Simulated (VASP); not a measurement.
# ErPd2 (I4/mmm) in VASP: reference runs

Aim: a first look at ErPd2 with PBE, on the cell as given.

Program: VASP 6.6.1. These are calculated values, not measurements. Logs are shortened: lines on timing, memory, paths and dates and some standing lists are left out, and cuts for length are marked.

## 1. Starting point

Symmetry: I4/mmm, No. 139, tetragonal system. Conventional cell: a = 3.924 Å, b = 3.924 Å, c = 8.178 Å, α = 90.00°, β = 90.00°, γ = 90.00°. Er (site symmetry 4/mmm) is surrounded by 8 Pd at 2.83 Å. Around Pd (site symmetry -4m2) lie 4 Pd at 2.77 Å and 4 Er at 2.83 Å.

The cell comes from a database or a generator and needn't be the stable form of this composition.

## 2. Single point, PBE, collinear spin, ferromagnetic start

INCAR

```
  PREC = Accurate
  ENCUT = 520
  EDIFF = 1E-7
  ISMEAR = -1
  SIGMA = 0.05
  LREAL = F
  LASPH = T
  NELM = 100
  ALGO = Normal
  ISIF = 2
  LWAVE = F
  LCHARG = F
  ISPIN = 2
  MAGMOM = 3 0 0
  LORBIT = 11
  LMAXMIX = 6
  GGA = PE
  NBANDS = 32
```

KPOINTS

```
regular mesh
0
Gamma
  10 10 10
```

POSCAR

```
ErPd2
1.0
   -1.9617642200      1.9617642200      4.0888222700
    1.9617642200     -1.9617642200      4.0888222700
    1.9617642200      1.9617642200     -4.0888222700
Er Pd
1 2
Direct
    0.0000000000      0.0000000000      0.0000000000
    0.2500000000      0.7500000000      0.5000000000
    0.7500000000      0.2500000000      0.5000000000
```

Potentials or basis: VASP PAW PBE potentials, release 64 (Er, Pd).

The run is started by

```console
> cat potpaw_PBE.64/Er/POTCAR potpaw_PBE.64/Pd/POTCAR > POTCAR
> mpirun -np 1 vasp_std > vasp.out
```

OUTCAR:

```text
PREC = Accurate
   ENCUT = 520
   EDIFF = 1E-7
   ISMEAR = -1
   LREAL = F
   LASPH = T
   NELM = 100
   ISIF = 2
   ISPIN = 2
   LORBIT = 11
   GGA = PE

 ion  position               nearest neighbor table
   1  0.000  0.000  0.000-   3 2.83   2 2.83   2 2.83   3 2.83   2 2.83   3 2.83   3 2.83   2 2.83

   2  0.250  0.750  0.500-   3 2.77   3 2.77   3 2.77   3 2.77   1 2.83   1 2.83   1 2.83   1 2.83

   3  0.750  0.250  0.500-   2 2.77   2 2.77   2 2.77   2 2.77   1 2.83   1 2.83   1 2.83   1 2.83

  LATTYP: Found a body centered tetragonal cell.
 ALAT       =     3.9235284400
 C/A-ratio  =     2.0842577453

  Lattice vectors:

 A1 = (  -1.9617642200,   1.9617642200,   4.0888222700)
 A2 = (   1.9617642200,  -1.9617642200,   4.0888222700)
 A3 = (   1.9617642200,   1.9617642200,  -4.0888222700)

Analysis of symmetry for initial positions (statically):
=====================================================================
 Subroutine PRICEL returns:
 Original cell was already a primitive cell.

 Routine SETGRP: Setting up the symmetry group for a
 body centered tetragonal supercell.

 Subroutine GETGRP returns: Found 16 space group operations
 (whereof 16 operations were pure point group operations)
 out of a pool of 16 trial point group operations.

The static configuration has the point symmetry D_4h.

Analysis of symmetry for dynamics (positions and initial velocities):
=====================================================================
 Subroutine PRICEL returns:
 Original cell was already a primitive cell.

 Routine SETGRP: Setting up the symmetry group for a
 body centered tetragonal supercell.

 Subroutine GETGRP returns: Found 16 space group operations
 (whereof 16 operations were pure point group operations)
 out of a pool of 16 trial point group operations.

The dynamic configuration has the point symmetry D_4h.

Analysis of structural, dynamic, and magnetic symmetry:
=====================================================================
 Subroutine PRICEL returns:
 Original cell was already a primitive cell.

 Routine SETGRP: Setting up the symmetry group for a
 body centered tetragonal supercell.

 Subroutine GETGRP returns: Found 16 space group operations
 (whereof 16 operations were pure point group operations)
 out of a pool of 16 trial point group operations.

The overall configuration has the point symmetry D_4h.

 Subroutine INISYM returns: Found 16 space group operations
 (whereof 16 operations are pure point group operations),
 and found     1 'primitive' translations

----------------------------------------------------------------------------------------

                                     Primitive cell

  volume of cell :      62.9436

  direct lattice vectors                    reciprocal lattice vectors
    -1.961764220  1.961764220  4.088822270     0.000000000  0.254872627  0.122284601
     1.961764220 -1.961764220  4.088822270     0.254872627  0.000000000  0.122284601
     1.961764220  1.961764220 -4.088822270     0.254872627  0.254872627  0.000000000

  length of vectors
     4.941204839  4.941204839  4.941204839     0.282689900  0.282689900  0.360444326

  position of ions in fractional coordinates (direct lattice)
     0.000000000  0.000000000  0.000000000
     0.250000000  0.750000000  0.500000000
     0.750000000  0.250000000  0.500000000

  ion indices of the primitive-cell ions
   primitive index   ion index
                 1           1
                 2           2
                 3           3

----------------------------------------------------------------------------------------

 KPOINTS: regular mesh

Automatic generation of k-mesh.
 Grid dimensions read from file:
 generate k-points for:   10   10   10

 Generating k-lattice:

  Cartesian coordinates                     Fractional coordinates (reciprocal lattice)
     0.000000000  0.025487263  0.012228460     0.100000000 -0.000000000  0.000000000
     0.025487263  0.000000000  0.012228460    -0.000000000  0.100000000  0.000000000
     0.025487263  0.025487263  0.000000000     0.000000000  0.000000000  0.100000000

  Length of vectors
     0.028268990  0.028268990  0.036044433

  Shift w.r.t. Gamma in fractional coordinates (k-lattice)
     0.000000000  0.000000000  0.000000000

 Subroutine IBZKPT returns following result:
 ===========================================

 Found    102 irreducible k-points:

 Following reciprocal coordinates:
            Coordinates               Weight
  0.000000  0.000000  0.000000      1.000000
  0.100000  0.000000 -0.000000      8.000000
  0.200000  0.000000 -0.000000      8.000000
  0.300000  0.000000 -0.000000      8.000000
  0.400000  0.000000 -0.000000      8.000000
  0.500000  0.000000 -0.000000      4.000000
[... 16 lines left out ...]
  0.300000  0.300000 -0.000000      8.000000
  0.400000  0.300000 -0.000000     16.000000
 [... further k-points ...]
   k-points           NKPTS =    102   k-points in BZ     NKDIM =    102   number of bands    NBANDS=     32
   number of dos      NEDOS =    301   number of ions     NIONS =      3
   total plane-waves  NPLWV =  64000
   dimension x,y,z NGX =    40 NGY =   40 NGZ =   40
   dimension x,y,z NGXF=    80 NGYF=   80 NGZF=   80
   ions per type =               1   2
   NGX,Y,Z   is equivalent  to a cutoff of  13.46, 13.46, 13.46 a.u.
   NGXF,Y,Z  is equivalent  to a cutoff of  26.92, 26.92, 26.92 a.u.
 SYSTEM =  unknown system
   PREC   = accura    normal or accurate (medium, high low for compatibility)
   ISTART =      0    job   : 0-new  1-cont  2-samecut
   ICHARG =      2    charge: 1-file 2-atom 10-const
   ISPIN  =      2    spin polarized calculation?
   LNONCOLLINEAR =      F non collinear calculations
   LSORBIT =      F    spin-orbit coupling
   LASPH  =      T    aspherical Exc in radial PAW
   ENCUT  =  520.0 eV  38.22 Ry    6.18 a.u.   9.19  9.19  9.19*2*pi/ulx,y,z
   NELM   =    100;   NELMIN=  2; NELMDL= -5     # of ELM steps
   EDIFF  = 0.1E-06   stopping-criterion for ELM
   LREAL  =      F    real-space projection
   EDIFFG = 0.1E-05   stopping-criterion for IOM
   NSW    =      0    number of steps for IOM
   IBRION =     -1    ionic relax: 0-MD 1-quasi-New 2-CG
   NFREE  =      0    steps in history (QN), initial steepest desc. (CG)
   ISIF   =      2    stress and relaxation
   ISYM   =      2    0-nonsym 1-usesym 2-fastsym
   POTIM  = 0.5000    time-step for ionic-motion
   TEBEG  =    0.0;   TEEND  =   0.0 temperature during run
   PSTRESS=    0.0 pullay stress
   NELECT =      42.0000    total number of electrons
   NUPDOWN=      -1.0000    fix difference up-down
   EMIN   =  10.00;   EMAX   =-10.00  energy-range for DOS
   EFERMI =   0.00;   METHOD = LEGACY
   ISMEAR =    -1;   SIGMA  =   0.05  broadening in eV -4-tet -1-fermi 0-gaus
   EFERMI_NEDOS =   21; number of points for ismear=-14 and -15
   IALGO  =     38    algorithm
   IMIX   =      4    mixing-type and parameters
     AMIX     =   0.40;   BMIX     =  1.00
     AMIX_MAG =   1.60;   BMIX_MAG =  1.00
  volume/ion in A,a.u.               =      20.98       141.59
  Fermi-wavevector in a.u.,A,eV,Ry     =   1.430564  2.703374 27.844507  2.046514
  Thomas-Fermi vector in A             =   2.550396
   LORBIT       =     11    0 simple, 1 ext, 2 COOP (PROOUT), +10 PAW based schemes
   GGA     = PE    functional components
   LHFCALC =     F    Hartree Fock is set to
   AEXX    =    0.0000 exact exchange contribution
   IVDW    =     0    specifies the selected vdW correction
   LEPSILON=     F    determine dielectric tensor
   LRPA    =     F    only Hartree local field effects (RPA)
 spin polarized calculation
  energy-cutoff  :      520.00
  volume of cell :       62.94
 maximum number of plane-waves:      1720
 NGX is ok and might be reduce to    40
   NGX = 19   NGY = 19   NGZ = 19

 number of electron      41.9999997 magnetization       2.7163482

 Free energy of the ion-electron system (eV)
  ---------------------------------------------------
  ext. energy  EPLUGINS =         0.00000000
  ---------------------------------------------------
  free energy    TOTEN  =       -17.13842648 eV

  energy without entropy =      -17.08525985  energy(sigma->0) =      -17.11184316

 E-fermi :   5.4945     XC(G=0): -11.2701

 val. band max:        5.4900751480   @ k =  -0.4000   0.5000   0.1000
 cond. band min:       5.5003783589   @ k =   0.3000   0.0000  -0.0000
 fundamental gap:      0.0103032108
 Fermi energy:         5.4945186089

 spin component 1

 k-point     1 :       0.0000    0.0000    0.0000
  band No.  band energies     occupation
      1     -44.0076      1.00000
      2     -18.0413      1.00000
      3     -18.0157      1.00000
      4     -18.0157      1.00000
      5      -0.4265      1.00000
      6       1.2233      1.00000
[... 24 lines left out ...]
     31      16.2932      0.00000
     32      16.8155      0.00000
[... 774 lines left out ...]
      2     -18.1097      1.00000
      3     -18.0765      1.00000
      4     -18.0446      1.00000
      5       1.3789      1.00000
      6       1.6673      1.00000
[... 24 lines left out ...]
     31      15.8458      0.00000
     32      16.7441      0.00000

 [... further k-points ...]

 spin component 2

 k-point     1 :       0.0000    0.0000    0.0000
  band No.  band energies     occupation
      1     -42.8402      1.00000
      2     -17.2133      1.00000
      3     -17.2133      1.00000
      4     -17.2116      1.00000
      5      -0.3698      1.00000
      6       1.2417      1.00000
[... 24 lines left out ...]
     31      16.4553      0.00000
     32      16.9523      0.00000
[... 774 lines left out ...]
      2     -17.3176      1.00000
      3     -17.2806      1.00000
      4     -17.2157      1.00000
      5       1.4139      1.00000
      6       1.7341      1.00000
[... 24 lines left out ...]
     31      16.0649      0.00000
     32      16.9460      0.00000

 [... further k-points ...]
[... 5 lines left out ...]
  --------------------------------------------------------------------------------------
  -------------------------------------------------------------------------------------
  Total        1.3649469      1.3649469      2.8728213      0.0000000      0.0000000      0.0000000
  in kB       34.7435743     34.7435743     73.1252471      0.0000000      0.0000000      0.0000000
  external PRESSURE =      47.5374653 kB  Pullay stress =       0.0000000 kB

 VOLUME and BASIS-vectors are now :
 -----------------------------------------------------------------------------
  energy-cutoff  :      520.00
  volume of cell :       62.94
      direct lattice vectors                 reciprocal lattice vectors
    -1.961764220  1.961764220  4.088822270     0.000000000  0.254872627  0.122284601
     1.961764220 -1.961764220  4.088822270     0.254872627  0.000000000  0.122284601
     1.961764220  1.961764220 -4.088822270     0.254872627  0.254872627  0.000000000

 POSITION                                       TOTAL-FORCE (eV/Angst)
 -----------------------------------------------------------------------------------
      0.00000      0.00000      0.00000         0.000000     -0.000000      0.000000
      1.96176      0.00000      2.04441         0.000000     -0.000000     -0.000000
      0.00000      1.96176      2.04441        -0.000000      0.000000      0.000000
 -----------------------------------------------------------------------------------
    total drift:                               -0.000000     -0.000000     -0.000000

  FREE ENERGIE OF THE ION-ELECTRON SYSTEM (eV)
  ---------------------------------------------------
  free  energy   TOTEN  =       -17.1384264793 eV

  energy  without entropy=      -17.0852598481  energy(sigma->0) =      -17.11184316

 total charge

# of ion       s       p       d       f       tot
--------------------------------------------------
    1        2.123   5.797   0.463  11.267  19.649
    2        0.576   0.314   8.615   0.000   9.506
    3        0.576   0.314   8.615   0.000   9.506
--------------------------------------------------
tot          3.275   6.425  17.693  11.267  38.660

 magnetization (x)

# of ion       s       p       d       f       tot
--------------------------------------------------
    1        0.004  -0.019   0.023   2.593   2.600
    2       -0.001   0.002   0.033   0.000   0.035
    3       -0.001   0.002   0.033   0.000   0.035
--------------------------------------------------
tot          0.003  -0.015   0.090   2.593   2.670
```

Run time: 24 min. Hardware: 1 thread of AMD EPYC 9R45 (Zen 5), shared host; peak memory 0.52 GiB.

What came out:

* Free energy: -17.1384 eV
* Pressure: 4.8 GPa
* Band gap on the k mesh: none (metal or under the smearing width)
* Net moment: 2.72 μB per cell
* Site moments: Er +2.60; Pd +0.04 μB
* Valence electrons inside the program's atomic spheres: Er 19.65; Pd 9.51

Stress tensor (GPa, compression positive):
```
3.47 0.00 0.00
0.00 3.47 0.00
0.00 0.00 7.31
```

Caveat: the magnetic or orbital state may not be the lowest; spin-orbit coupling is left out, which moves the levels of the heavy elements; without U or exact exchange the f levels are misplaced, which can close gaps and shift moments and volumes.
